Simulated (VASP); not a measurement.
# YC2 (I4/mmm) in VASP: single point with PBEsol

Aim: the single point of YC2 with PBEsol.

Everything below comes from runs of VASP 6.6.1. Logs are shortened: lines on timing, memory, paths and dates and some standing lists are left out, and cuts for length are marked.

### 1 The cell of the first run

It takes space group I4/mmm (No. 139, tetragonal). The conventional cell has a = 3.623 Å, b = 3.623 Å, c = 6.152 Å, α = 90.00°, β = 90.00°, γ = 90.00°. Y (site symmetry 4/mmm) has 10 C at 2.43 to 2.64 Å within 3.2 Å. Within 1.7 Å of C (site symmetry 4mm) lie 1 C at 1.30 Å.

### 2 Single point, PBEsol

INCAR reads:

```
ALGO     = Normal         # electronic algorithm
EDIFF    = 1E-6           # SCF threshold, eV
ENCUT    = 600            # plane-wave cutoff, eV
GGA      = PS             # functional
GGA_COMPAT= F            
ISIF     = 2              # what is computed and relaxed
ISMEAR   = 0              # smearing method
LASPH    = T              # aspherical terms in the spheres
LCHARG   = T              # write CHGCAR
LELF     = T              # ELF
LREAL    = F              # projectors in reciprocal space
LVHAR    = T            
LWAVE    = F              # write WAVECAR
NBANDS   = 16             # bands
NELM     = 120            # most SCF steps
PREC     = Accurate       # precision mode
SIGMA    = 0.1            # smearing width, eV
```

KPOINTS reads:

```
k-points
0
Gamma
  6 6 6
```

POSCAR reads:

```
YC2
1.0
   -1.8115030478      1.8115030478      3.0759149973
    1.8115030478     -1.8115030478      3.0759149973
    1.8115030478      1.8115030478     -3.0759149973
Y C
1 2
Direct
    0.0000000000      0.0000000000      0.0000000000
    0.6056221475      0.6056221475      0.0000000000
    0.3943778525      0.3943778525      0.0000000000
```

Potentials or basis: VASP PAW PBE potentials, release 64 (Y_sv, C).

The run is started by

```bash
$ cat potpaw_PBE.64/Y_sv/POTCAR potpaw_PBE.64/C/POTCAR > POTCAR
$ mpirun -np 1 vasp_std > vasp.out
```

OUTCAR:

```text
EDIFF = 1E-6
   ENCUT = 600
   GGA = PS
   ISIF = 2
   ISMEAR = 0
   LASPH = T
   LREAL = F
   NELM = 120
   PREC = Accurate

 ion  position               nearest neighbor table
   1  0.000  0.000  0.000-   2 2.43   3 2.43   2 2.64   3 2.64   2 2.64   2 2.64   2 2.64   3 2.64
                             3 2.64   3 2.64
   2  0.606  0.606  0.000-   3 1.30   1 2.43   1 2.64   1 2.64   1 2.64   1 2.64
   3  0.394  0.394  0.000-   2 1.30   1 2.43   1 2.64   1 2.64   1 2.64   1 2.64

  LATTYP: Found a body centered tetragonal cell.
 ALAT       =     3.6230060956
 C/A-ratio  =     1.6979905173

  Lattice vectors:

 A1 = (  -1.8115030478,   1.8115030478,   3.0759149973)
 A2 = (   1.8115030478,  -1.8115030478,   3.0759149973)
 A3 = (   1.8115030478,   1.8115030478,  -3.0759149973)

Analysis of symmetry for initial positions (statically):
=====================================================================
 Subroutine PRICEL returns:
 Original cell was already a primitive cell.

 Routine SETGRP: Setting up the symmetry group for a
 body centered tetragonal supercell.

 Subroutine GETGRP returns: Found 16 space group operations
 (whereof 16 operations were pure point group operations)
 out of a pool of 16 trial point group operations.

The static configuration has the point symmetry D_4h.

Analysis of symmetry for dynamics (positions and initial velocities):
=====================================================================
 Subroutine PRICEL returns:
 Original cell was already a primitive cell.

 Routine SETGRP: Setting up the symmetry group for a
 body centered tetragonal supercell.

 Subroutine GETGRP returns: Found 16 space group operations
 (whereof 16 operations were pure point group operations)
 out of a pool of 16 trial point group operations.

The dynamic configuration has the point symmetry D_4h.

 Subroutine INISYM returns: Found 16 space group operations
 (whereof 16 operations are pure point group operations),
 and found     1 'primitive' translations

----------------------------------------------------------------------------------------

                                     Primitive cell

  volume of cell :      40.3750
[... 86 lines left out ...]
   LNONCOLLINEAR =      F non collinear calculations
   LSORBIT =      F    spin-orbit coupling
   LASPH  =      T    aspherical Exc in radial PAW
   ENCUT  =  600.0 eV  44.10 Ry    6.64 a.u.   8.00  8.00  8.00*2*pi/ulx,y,z
   NELM   =    120;   NELMIN=  2; NELMDL= -5     # of ELM steps
   EDIFF  = 0.1E-05   stopping-criterion for ELM
   LREAL  =      F    real-space projection
   EDIFFG = 0.1E-04   stopping-criterion for IOM
   NSW    =      0    number of steps for IOM
   IBRION =     -1    ionic relax: 0-MD 1-quasi-New 2-CG
   NFREE  =      0    steps in history (QN), initial steepest desc. (CG)
   ISIF   =      2    stress and relaxation
   ISYM   =      2    0-nonsym 1-usesym 2-fastsym
   POTIM  = 0.5000    time-step for ionic-motion
   TEBEG  =    0.0;   TEEND  =   0.0 temperature during run
   PSTRESS=    0.0 pullay stress
   NELECT =      19.0000    total number of electrons
   NUPDOWN=      -1.0000    fix difference up-down
   EMIN   =  10.00;   EMAX   =-10.00  energy-range for DOS
   EFERMI =   0.00;   METHOD = LEGACY
   ISMEAR =     0;   SIGMA  =   0.10  broadening in eV -4-tet -1-fermi 0-gaus
   EFERMI_NEDOS =   21; number of points for ismear=-14 and -15
   IALGO  =     38    algorithm
   IMIX   =      4    mixing-type and parameters
     AMIX     =   0.40;   BMIX     =  1.00
     AMIX_MAG =   1.60;   BMIX_MAG =  1.00
  volume/ion in A,a.u.               =      13.46        90.82
  Fermi-wavevector in a.u.,A,eV,Ry     =   1.273372  2.406324 22.061515  1.621476
  Thomas-Fermi vector in A             =   2.406199
   LORBIT       =      0    0 simple, 1 ext, 2 COOP (PROOUT), +10 PAW based schemes
   GGA     = PS    functional components
   LHFCALC =     F    Hartree Fock is set to
   AEXX    =    0.0000 exact exchange contribution
   IVDW    =     0    specifies the selected vdW correction
   LEPSILON=     F    determine dielectric tensor
   LRPA    =     F    only Hartree local field effects (RPA)
 non-spin polarized calculation
 Gauss-broadening in eV      SIGMA  =   0.10
  energy-cutoff  :      600.00
  volume of cell :       40.37
 maximum number of plane-waves:      1372
   NGX = 15   NGY = 15   NGZ = 15

 number of electron      19.0000001 magnetization

 Free energy of the ion-electron system (eV)
  ---------------------------------------------------
  ext. energy  EPLUGINS =         0.00000000
  ---------------------------------------------------
  free energy    TOTEN  =       -26.73768153 eV

  energy without entropy =      -26.72852862  energy(sigma->0) =      -26.73310508

 E-fermi :   5.0926     XC(G=0): -11.0699

 val. band max:        5.0583935909   @ k =  -0.1667  -0.1667   0.1667
 cond. band min:       5.1124379197   @ k =  -0.3333   0.5000   0.3333
 fundamental gap:      0.0540443288
 Fermi energy:         5.0926344129

 k-point     1 :       0.0000    0.0000    0.0000
  band No.  band energies     occupation
      1     -37.2753      2.00000
      2     -17.2716      2.00000
      3     -17.2716      2.00000
      4     -17.0912      2.00000
      5     -10.5485      2.00000
      6      -0.7723      2.00000
[... 433 lines left out ...]
      3     -17.2958      2.00000
      4     -17.2365      2.00000
      5     -10.0941      2.00000
      6      -2.2633      2.00000
[... 8 lines left out ...]
     15      10.8646      0.00000
     16      11.2233      0.00000

 [... further k-points ...]

------------------------ aborting loop because EDIFF is reached ----------------------------------------

  FORCE on cell =-STRESS in cart. coord.  units (eV):
  Direction    XX          YY          ZZ          XY          YZ          ZX
  --------------------------------------------------------------------------------------
  -------------------------------------------------------------------------------------
  Total        0.0700864      0.0700864      0.0107246      0.0000000      0.0000000      0.0000000
  in kB        2.7811963      2.7811963      0.4255783      0.0000000      0.0000000      0.0000000
  external PRESSURE =       1.9959903 kB  Pullay stress =       0.0000000 kB

 VOLUME and BASIS-vectors are now :
 -----------------------------------------------------------------------------
  energy-cutoff  :      600.00
  volume of cell :       40.37
      direct lattice vectors                 reciprocal lattice vectors
    -1.811503048  1.811503048  3.075914997     0.000000000  0.276013888  0.162553257
     1.811503048 -1.811503048  3.075914997     0.276013888  0.000000000  0.162553257
     1.811503048  1.811503048 -3.075914997     0.276013888  0.276013888  0.000000000

 POSITION                                       TOTAL-FORCE (eV/Angst)
 -----------------------------------------------------------------------------------
      0.00000      0.00000      0.00000        -0.000000     -0.000000      0.000000
      0.00000      0.00000      3.72568        -0.000000     -0.000000      0.230788
      0.00000      0.00000      2.42615         0.000000      0.000000     -0.230788
 -----------------------------------------------------------------------------------
    total drift:                               -0.000000     -0.000000     -0.000000

  FREE ENERGIE OF THE ION-ELECTRON SYSTEM (eV)
  ---------------------------------------------------
  free  energy   TOTEN  =       -26.7376815337 eV

  energy  without entropy=      -26.7285286188  energy(sigma->0) =      -26.73310508
```

Run time: 20 s. Hardware: 1 thread of Intel Xeon Platinum 8375C at 2.90GHz (Ice Lake), shared host; peak memory 0.2 GiB.

What came out:

```yaml
Free_energy: -26.7377 eV
Pressure: 0.2 GPa
Largest_force: 0.231 eV/Å
Band_gap_on_the_k_mesh: zero (an odd number of electrons rules out a gap without spin polarisation)
```

Forces on the atoms (eV/Å):
```
Y    0.000  0.000  0.000
C    0.000  0.000  0.231
C    0.000  0.000 -0.231
```

Caveat: the PAW data sets were made with another functional, which shifts forces and pressure a little; an odd number of electrons without spin polarisation forces a metal; a magnetic or distorted state may lie lower.

The gap in the log of VASP goes by the Fermi energy; the results here count the filled bands.